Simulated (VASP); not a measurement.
## TmGa3: structure and properties in VASP

What structure does TmGa3 take at this level, and what are its properties? The steps: magnetic order: ferromagnetic, magnetic order: antiferromagnetic, q = (0, 0, 1/2), magnetic order: antiferromagnetic, q = (1/2, 1/2, 1/2), magnetic order: antiferromagnetic, q = (1/2, 1/2, 0), the orders side by side, relaxing cell and atoms (PBEsol + U) and density, ELF and potential (PBEsol + U). The start is a cell from a database of measured crystal structures.

Method: PBEsol, DFT+U (Tm f 5 eV), spin-polarised from a ferromagnetic start (one magnetic atom a cell); plane waves and PAW (Tm, Ga_d), in the first sound run; inputs show where later runs differ, in VASP 6.6.1.

## Step 1: The structure

The structure is cubic, space group Pm-3m (No. 221). Conventional cell: a = 4.188 Å, b = 4.188 Å, c = 4.188 Å, α = 90.00°, β = 90.00°, γ = 90.00°. Nearest to Tm lie 12 Ga at 2.96 Å. Nearest to Ga lie 4 Tm at 2.96 Å and 8 Ga at 2.96 Å. Farther neighbours are not listed.

## Step 2: Magnetic order: ferromagnetic

The properties of a magnet depend on its order, so a few collinear patterns are compared first on the cell as listed, beginning with all moments parallel. PBEsol restores the gradient expansion of exchange and is tuned for the cells of solids. A Hubbard U penalises fractional filling of the localised shell, which semilocal functionals favour.

Contents of INCAR:

```
SYSTEM = TmGa3
PREC = Accurate
ENCUT = 450
EDIFF = 1E-06
NELM = 150
ISMEAR = 1
SIGMA = 0.2
LREAL = .FALSE.
ALGO = Normal
GGA = PS
NBANDS = 42
ISPIN = 2
MAGMOM = 2 0 0 0
LDAU = .TRUE.
LDAUTYPE = 2
LDAUL = 3 -1
LDAUU = 5 0
LDAUJ = 0 0
LDAUPRINT = 1
LASPH = .TRUE.
LMAXMIX = 6
AMIX = 0.2
BMIX = 1E-04
AMIX_MAG = 0.8
BMIX_MAG = 1E-04
LORBIT = 11
LWAVE = .FALSE.
LCHARG = .FALSE.
KPAR = 8
ISIF = 2
```

Contents of POSCAR:

```
TmGa3
1.0
    4.1880000000      0.0000000000      0.0000000000
    0.0000000000      4.1880000000      0.0000000000
    0.0000000000      0.0000000000      4.1880000000
Tm Ga
1 3
Direct
    0.0000000000      0.0000000000      0.0000000000
    0.0000000000      0.5000000000      0.5000000000
    0.5000000000      0.0000000000      0.5000000000
    0.5000000000      0.5000000000      0.0000000000
```

Contents of KPOINTS:

```
Automatic mesh
0
Gamma
6 6 6
0 0 0
```

PAW data sets: Tm and Ga_d (PBE family, release 64).

On the command line:

```console
$ mpirun -np 8 vasp_std
```

Output:

```text
[banner, memory and clock lines left out]
running    8 mpi-ranks, on    1 nodes
 distrk:  each k-point on    1 cores,    8 groups
 distr:  one band on    1 cores,    1 groups

 POSCAR found type information on POSCAR TmGa
 POSCAR found :  2 types and       4 ions
|                                                                             |
|           W    W    AA    RRRRR   N    N  II  N    N   GGGG   !!!           |
|           W    W   A  A   R    R  NN   N  II  NN   N  G    G  !!!           |
|           W    W  A    A  R    R  N N  N  II  N N  N  G       !!!           |
|           W WW W  AAAAAA  RRRRR   N  N N  II  N  N N  G  GGG   !            |
|           WW  WW  A    A  R   R   N   NN  II  N   NN  G    G                |
|           W    W  A    A  R    R  N    N  II  N    N   GGGG   !!!           |
|                                                                             |
|     For optimal performance we recommend to set                             |
|       NCORE = 2 up to number-of-cores-per-socket                            |
|     NCORE specifies how many cores store one orbital (NPAR=cpu/NCORE).      |
|     This setting can greatly improve the performance of VASP for DFT.       |
|     The default, NCORE=1 might be grossly inefficient on modern             |
|     multi-core architectures or massively parallel machines. Do your        |
|     Unfortunately you need to use the default for GW and RPA                |
|     calculations (for HF NCORE is supported but not extensively tested      |
|     yet).                                                                   |
|                                                                             |

|                                                                             |
|               ----> ADVICE to this user running VASP <----                  |
|                                                                             |
|     You enforced a specific xc type in the INCAR file but a different       |
|     [... a line on the potential file left out ...]
|     I HOPE YOU KNOW WHAT YOU ARE DOING!                                     |
|                                                                             |

 LDA part: xc-table for (Slater+PW92), standard interpolation
 POSCAR, INCAR and KPOINTS ok, starting setup
 FFT: planning ... GRIDC
 FFT: planning ... GRID_SOFT
 FFT: planning ... GRID
 WAVECAR not read
 entering main loop
       N       E                     dE             d eps       ncg     rms          rms(c)
DAV:   1     0.448681673341E+03    0.44868E+03   -0.22919E+04  4970   0.688E+03
DAV:   2     0.741971481020E+02   -0.37448E+03   -0.34962E+03  4304   0.865E+02
DAV:   3    -0.398580663995E+01   -0.78183E+02   -0.75938E+02  3794   0.195E+02
DAV:   4    -0.123674775945E+02   -0.83817E+01   -0.82825E+01  5324   0.706E+01
DAV:   5    -0.140616068087E+02   -0.16941E+01   -0.16876E+01  6358   0.220E+01    0.365E+01
DAV:   6    -0.240963525444E+02   -0.10035E+02   -0.72668E+01  5014   0.129E+02    0.763E+01
DAV:   7    -0.137594664918E+02    0.10337E+02   -0.30860E+01  5424   0.927E+01    0.264E+01
DAV:   8    -0.140824840759E+02   -0.32302E+00   -0.28784E+00  5678   0.273E+01    0.225E+01
DAV:   9    -0.145172284293E+02   -0.43474E+00   -0.46343E+00  5362   0.621E+01    0.242E+01
DAV:  10    -0.140265102218E+02    0.49072E+00   -0.45269E-01  5696   0.144E+01    0.218E+01
DAV:  11    -0.123513900793E+02    0.16751E+01   -0.40149E+00  4886   0.630E+01    0.342E+01
DAV:  12    -0.139674373246E+02   -0.16160E+01   -0.16682E+00  4760   0.533E+01    0.128E+01
DAV:  13    -0.140956660519E+02   -0.12823E+00   -0.24739E-01  5668   0.921E+00    0.689E+00
DAV:  14    -0.140206074759E+02    0.75059E-01   -0.24473E-01  4952   0.128E+01    0.643E+00
DAV:  15    -0.141621097199E+02   -0.14150E+00   -0.36111E-01  6108   0.476E+00    0.707E+00
DAV:  16    -0.141898771253E+02   -0.27767E-01   -0.20159E-02  5562   0.142E+00    0.742E+00
DAV:  17    -0.140724158058E+02    0.11746E+00   -0.42496E-01  4394   0.147E+01    0.388E+00
DAV:  18    -0.140730039286E+02   -0.58812E-03   -0.33591E-02  5600   0.245E+00    0.299E+00
DAV:  19    -0.140742284538E+02   -0.12245E-02   -0.52228E-03  5966   0.172E+00    0.159E+00
DAV:  20    -0.140743230682E+02   -0.94614E-04   -0.16009E-03  5740   0.271E-01    0.117E+00
DAV:  21    -0.140739215644E+02    0.40150E-03   -0.40144E-03  4760   0.154E+00    0.829E-01
DAV:  22    -0.140738346803E+02    0.86884E-04   -0.27489E-03  5278   0.101E+00    0.279E-01
DAV:  23    -0.140738336631E+02    0.10172E-05   -0.20905E-04  5464   0.814E-02    0.207E-01
DAV:  24    -0.140739128639E+02   -0.79201E-04   -0.21277E-05  4426   0.163E-01    0.205E-01
DAV:  25    -0.140739482842E+02   -0.35420E-04   -0.15063E-04  4886   0.135E-01    0.850E-02
DAV:  26    -0.140739651143E+02   -0.16830E-04   -0.98658E-06  4934   0.799E-02    0.633E-02
DAV:  27    -0.140739702403E+02   -0.51260E-05   -0.79574E-06  3256   0.217E-02    0.405E-02
DAV:  28    -0.140739728176E+02   -0.25773E-05   -0.30501E-06  2422   0.114E-02    0.349E-02
DAV:  29    -0.140739811827E+02   -0.83652E-05   -0.30786E-06  2890   0.666E-02    0.387E-02
DAV:  30    -0.140739940806E+02   -0.12898E-04   -0.16332E-05  4080   0.144E-01    0.648E-02
DAV:  31    -0.140739939923E+02    0.88292E-07   -0.50889E-06  3390   0.187E-02
   1 F= -.14073994E+02 E0= -.14055248E+02  d E =-.562377E-01  mag=     1.4751
```

It took 54 s on 8 MPI ranks of AMD EPYC 7R32 (Zen 2), shared host; peak memory 2 GiB; 5.9 min of CPU time.

The logs omit lines about the potential files and the build; timing stands in the text.

OUTCAR, selected parts (step 2):

```text
ion  position               nearest neighbor table
   1  0.000  0.000  0.000-   2 2.96   3 2.96   4 2.96   2 2.96   3 2.96   2 2.96   4 2.96   2 2.96
                             3 2.96   4 2.96   3 2.96   4 2.96
   2  0.000  0.500  0.500-   1 2.96   1 2.96   1 2.96   1 2.96
   3  0.500  0.000  0.500-   1 2.96   1 2.96   1 2.96   1 2.96
   4  0.500  0.500  0.000-   1 2.96   1 2.96   1 2.96   1 2.96

  LATTYP: Found a simple cubic cell.
 ALAT       =     4.1880000000

 Subroutine GETGRP returns: Found 48 space group operations
 (whereof 48 operations were pure point group operations)

The static configuration has the point symmetry O_h .

 Found     20 irreducible k-points:

   k-points           NKPTS =     20   k-points in BZ     NKDIM =     20   number of bands    NBANDS=     42

   dimension x,y,z NGX =    30 NGY =   30 NGZ =   30
   dimension x,y,z NGXF=    60 NGYF=   60 NGZF=   60

   ENCUT  =  450.0 eV  33.07 Ry    5.75 a.u.   7.24  7.24  7.24*2*pi/ulx,y,z

   NELECT =      62.0000    total number of electrons

 k-points in reciprocal lattice and weights: Automatic mesh
   0.00000000  0.00000000  0.00000000       0.005
   0.16666667  0.00000000  0.00000000       0.028
   0.33333333  0.00000000  0.00000000       0.028
   0.50000000  0.00000000  0.00000000       0.014
   0.16666667  0.16666667  0.00000000       0.056
   0.33333333  0.16666667  0.00000000       0.111
   0.50000000  0.16666667  0.00000000       0.056
   0.33333333  0.33333333  0.00000000       0.056
   0.50000000  0.33333333  0.00000000       0.056
[...]
0.50000000  0.50000000  0.33333333       0.028
   0.50000000  0.50000000  0.50000000       0.005

atom =   1  type =  1  l = 3

 onsite density matrix

spin component  1

  0.9930 -0.0000  0.0019  0.0000 -0.0000  0.0000  0.0000
 -0.0000  0.9928 -0.0000 -0.0000  0.0000 -0.0000  0.0000
  0.0019 -0.0000  0.9921 -0.0000 -0.0000  0.0000  0.0000
  0.0000 -0.0000 -0.0000  0.9945 -0.0000  0.0000 -0.0000
 -0.0000  0.0000 -0.0000 -0.0000  0.9921 -0.0000 -0.0019
  0.0000 -0.0000  0.0000  0.0000 -0.0000  0.9906 -0.0000
  0.0000  0.0000  0.0000 -0.0000 -0.0019 -0.0000  0.9930

spin component  2

  0.6872 -0.0000 -0.2311  0.0000  0.0000  0.0000  0.0000
 -0.0000  0.9889 -0.0000 -0.0000  0.0000 -0.0000  0.0000
 -0.2311 -0.0000  0.8066  0.0000 -0.0000  0.0000  0.0000
  0.0000 -0.0000  0.0000  0.5082  0.0000  0.0000 -0.0000
  0.0000  0.0000 -0.0000  0.0000  0.8066 -0.0000  0.2311
  0.0000 -0.0000  0.0000  0.0000 -0.0000  0.9856 -0.0000
  0.0000  0.0000  0.0000 -0.0000  0.2311 -0.0000  0.6872

 occupancies and eigenvectors

  o =  0.5082  v =  0.0000  0.0000  0.0000  0.0000  0.0000  0.0000  0.0000  0.0010  0.0000  0.0008 -0.9964  0.0522  0.0000 -0.0674      0.0000  0.0000  0.0000  0.0000  0.0000  0.0000  0.0000  0.0000  0.0000  0.0000  0.0000  0.0000  0.0000  0.0000
  o =  0.5082  v =  0.0000  0.0000  0.0000  0.0000  0.0000  0.0000  0.0000  0.7906  0.0000  0.6124  0.0016  0.0024 -0.0000 -0.0031      0.0000  0.0000  0.0000  0.0000  0.0000  0.0000  0.0000  0.0000  0.0000  0.0000  0.0000  0.0000  0.0000  0.0000
  o =  0.5082  v =  0.0000  0.0000  0.0000  0.0000  0.0000  0.0000  0.0000  0.0032 -0.0000  0.0025 -0.0852 -0.6101  0.0000  0.7877      0.0000  0.0000  0.0000  0.0000  0.0000  0.0000  0.0000  0.0000  0.0000  0.0000  0.0000  0.0000  0.0000  0.0000
  o =  0.9856  v =  0.0000  0.0000  0.0000  0.0000  0.0000  0.0000  0.0000  0.0000 -0.0000  0.0000  0.0000 -0.0456  0.9983 -0.0353      0.0000  0.0000  0.0000  0.0000  0.0000  0.0000  0.0000  0.0000  0.0000  0.0000  0.0000  0.0000  0.0000  0.0000
  o =  0.9856  v =  0.0000  0.0000  0.0000  0.0000  0.0000  0.0000  0.0000  0.0000 -0.0000  0.0000 -0.0000  0.7893  0.0576  0.6114      0.0000  0.0000  0.0000  0.0000  0.0000  0.0000  0.0000  0.0000  0.0000  0.0000  0.0000  0.0000  0.0000  0.0000
  o =  0.9856  v =  0.0000  0.0000  0.0000  0.0000  0.0000  0.0000  0.0000 -0.6124  0.0000  0.7906 -0.0000 -0.0000 -0.0000 -0.0000      0.0000  0.0000  0.0000  0.0000  0.0000  0.0000  0.0000  0.0000  0.0000  0.0000  0.0000  0.0000  0.0000  0.0000
  o =  0.9889  v =  0.0000  0.0000  0.0000  0.0000  0.0000  0.0000  0.0000  0.0000  1.0000 -0.0000 -0.0000  0.0000  0.0000  0.0000      0.0000  0.0000  0.0000  0.0000  0.0000  0.0000  0.0000  0.0000  0.0000  0.0000  0.0000  0.0000  0.0000  0.0000
  o =  0.9906  v =  0.0014 -0.0000 -0.0017  0.0000 -0.0441  0.9984 -0.0341  0.0000  0.0000  0.0000  0.0000  0.0000  0.0000  0.0000      0.0000  0.0000  0.0000  0.0000  0.0000  0.0000  0.0000  0.0000  0.0000  0.0000  0.0000  0.0000  0.0000  0.0000
  o =  0.9906  v =  0.6123 -0.0000 -0.7905 -0.0000  0.0127 -0.0013  0.0098  0.0000  0.0000  0.0000  0.0000  0.0000  0.0000  0.0000      0.0000  0.0000  0.0000  0.0000  0.0000  0.0000  0.0000  0.0000  0.0000  0.0000  0.0000  0.0000  0.0000  0.0000
  o =  0.9906  v =  0.0098 -0.0000 -0.0126  0.0000 -0.7892 -0.0558 -0.6113  0.0000  0.0000  0.0000  0.0000  0.0000  0.0000  0.0000      0.0000  0.0000  0.0000  0.0000  0.0000  0.0000  0.0000  0.0000  0.0000  0.0000  0.0000  0.0000  0.0000  0.0000
  o =  0.9928  v =  0.0000  1.0000 -0.0000 -0.0000 -0.0000  0.0000  0.0000  0.0000  0.0000  0.0000  0.0000  0.0000  0.0000  0.0000      0.0000  0.0000  0.0000  0.0000  0.0000  0.0000  0.0000  0.0000  0.0000  0.0000  0.0000  0.0000  0.0000  0.0000
  o =  0.9945  v =  0.0000  0.0000  0.0000  0.9943  0.0655 -0.0000 -0.0845  0.0000  0.0000  0.0000  0.0000  0.0000  0.0000  0.0000      0.0000  0.0000  0.0000  0.0000  0.0000  0.0000  0.0000  0.0000  0.0000  0.0000  0.0000  0.0000  0.0000  0.0000
  o =  0.9945  v = -0.0000 -0.0000 -0.0000  0.1069 -0.6089  0.0000  0.7860  0.0000  0.0000  0.0000  0.0000  0.0000  0.0000  0.0000      0.0000  0.0000  0.0000  0.0000  0.0000  0.0000  0.0000  0.0000  0.0000  0.0000  0.0000  0.0000  0.0000  0.0000
  o =  0.9945  v =  0.7906 -0.0000  0.6124 -0.0000 -0.0000  0.0000  0.0000  0.0000  0.0000  0.0000  0.0000  0.0000  0.0000  0.0000      0.0000  0.0000  0.0000  0.0000  0.0000  0.0000  0.0000  0.0000  0.0000  0.0000  0.0000  0.0000  0.0000  0.0000

 average (electrostatic) potential at core
       1 -32.4760       2 -64.7339       3 -64.7339       4 -64.7339

 E-fermi :   5.1681

 spin component 1
 k-point     1 :       0.0000    0.0000    0.0000
  band No.  band energies     occupation
    ...
     28       1.9736      1.00000
     29       1.9736      1.00000
     30       3.8441      1.00000
     31       3.8441      1.00000
     32       3.8441      1.00000
     33       8.4421     -0.00000
     34       8.7130     -0.00000
     35       8.7130     -0.00000
     36       8.7130     -0.00000
     37       9.8695      0.00000
    ...

 k-point     2 :       0.1667    0.0000    0.0000
  band No.  band energies     occupation
    ...
     28       1.9051      1.00000
     29       2.2580      1.00000
     30       3.8522      1.00000
     31       3.8522      1.00000
     32       4.7242      1.00369
     33       7.6577     -0.00000
     34       7.8378     -0.00000
     35       7.8378     -0.00000
     36       8.7812     -0.00000
     37       9.3168      0.00000
    ...

 k-point     3 :       0.3333    0.0000    0.0000
  band No.  band energies     occupation
    ...
     27       1.7554      1.00000
     28       1.9030      1.00000
     29       2.9483      1.00000
     30       3.8283      1.00000
     31       3.8283      1.00000
     32       5.6572     -0.00147
     33       6.1560     -0.00000
     34       7.2609     -0.00000
     35       7.2609     -0.00000
     36       8.9294     -0.00000
    ...

 k-point     4 :       0.5000    0.0000    0.0000
  band No.  band energies     occupation
    ...
     28       1.9020      1.00000
     29       3.7936      1.00000
     30       3.7936      1.00000
     31       3.8791      1.00000
     32       4.2787      1.00000
     33       7.1616     -0.00000
     34       7.1616     -0.00000
     35       7.9464     -0.00000
     36       8.0624     -0.00000
     37       9.0105     -0.00000
    ...

 k-point     5 :       0.1667    0.1667    0.0000
  band No.  band energies     occupation
    ...
     27       1.7561      1.00000
     28       1.7857      1.00000
     29       1.9027      1.00000
     30       3.9135      1.00000
     31       3.9199      1.00000
     32       5.8849     -0.00000
     33       6.1425     -0.00000
     34       7.0528     -0.00000
     35       8.7687     -0.00000
     36       9.4898      0.00000
    ...

 k-point     6 :       0.3333    0.1667    0.0000
  band No.  band energies     occupation
    ...
     28       1.8980      1.00000
     29       1.9034      1.00000
     30       4.0143      1.00000
     31       4.2230      1.00000
     32       5.0625      0.88510
     33       6.4614     -0.00000
     34       7.3051     -0.00000
     35       7.5155     -0.00000
     36       9.3822      0.00000
     37       9.9863      0.00000
    ...

  Total       -0.0601936     -0.0601936     -0.0601936      0.0000000      0.0000000      0.0000000
  in kB       -1.3129282     -1.3129282     -1.3129282      0.0000000      0.0000000      0.0000000
  external PRESSURE =      -1.3129282 kB  Pullay stress =       0.0000000 kB

  energy-cutoff  :      450.00
  volume of cell :       73.45
      direct lattice vectors                 reciprocal lattice vectors
     4.188000000  0.000000000  0.000000000     0.238777459  0.000000000  0.000000000
     0.000000000  4.188000000  0.000000000     0.000000000  0.238777459  0.000000000
     0.000000000  0.000000000  4.188000000     0.000000000  0.000000000  0.238777459

 POSITION                                       TOTAL-FORCE (eV/Angst)
 -----------------------------------------------------------------------------------
      0.00000      0.00000      0.00000         0.000000      0.000000      0.000000
      0.00000      2.09400      2.09400         0.000000      0.000000      0.000000
      2.09400      0.00000      2.09400         0.000000      0.000000      0.000000
      2.09400      2.09400      0.00000         0.000000      0.000000      0.000000
 -----------------------------------------------------------------------------------
    total drift:                               -0.000000      0.000000     -0.000000

  FREE ENERGIE OF THE ION-ELECTRON SYSTEM (eV)
  ---------------------------------------------------
  free  energy   TOTEN  =       -14.0739939923 eV

  energy  without entropy=      -14.0177563292  energy(sigma->0) =      -14.05524810

 total charge
# of ion       s       p       d       f       tot
--------------------------------------------------
    1        2.130   6.008   0.634  12.409  21.181
    2        0.968   0.698   9.954   0.000  11.620
    3        0.968   0.698   9.954   0.000  11.620
    4        0.968   0.698   9.954   0.000  11.620
--------------------------------------------------
tot          5.035   8.101  30.496  12.409  56.042

 magnetization (x)
# of ion       s       p       d       f       tot
--------------------------------------------------
    1        0.004  -0.016   0.006   1.477   1.471
    2        0.002   0.000  -0.001   0.000   0.001
    3        0.002   0.000  -0.001   0.000   0.001
    4        0.002   0.000  -0.001   0.000   0.001
--------------------------------------------------
tot          0.011  -0.015   0.003   1.477   1.475

[... 6 further parts left out ...]
```

The k-mesh is coarse for a metal. DFT+U on an f shell has many metastable occupations, and no search among them was made. The PAW data sets were made with PBE, which is usual practice but a small mismatch for other functionals.

Numbers from this step:

```yaml
scf_cycles: 31
electrons: 62
bands: 42
irreducible_k_points: 20
symmetry_operations: 48
free_energy_toten: -14.07 eV
energy_at_zero_smearing: -14.06 eV
fermi_energy: 5.168 eV
pressure: -0.1313 GPa
moment_of_the_cell_from_the_last_line_of_the_log: 1.475 μB
metallic: yes
```

Spin moment in the PAW sphere by atom:

```
atom  spin moment in the PAW sphere (μB)
 Tm1                                1.47
 Ga2                                0.00
 Ga3                                0.00
 Ga4                                0.00
```

The run ends ferromagnetic with a largest moment of 1.47 μB, and the mesh shows no gap.

(Continued in part 2 of 4.)

[Lines on the potential files, build, host, timing and source positions are cut from VASP's logs without a mark.]

[Logs are printed without paths, hosts, clocks, repeated set-up lines and the standing remarks that a program may print on its own settings, such as how far it seeks lower states.]

[Hosts, paths, dates, database ids (printed as entryN), source tags and the programs' standing remarks are cut or masked in the printed files.]

[A measured line is paired with the nearest computed mode of its activity, which favours agreement.]

[In band tables of VASP the shares of atoms and orbitals are scaled to a sum of 1 inside the atoms' spheres.]
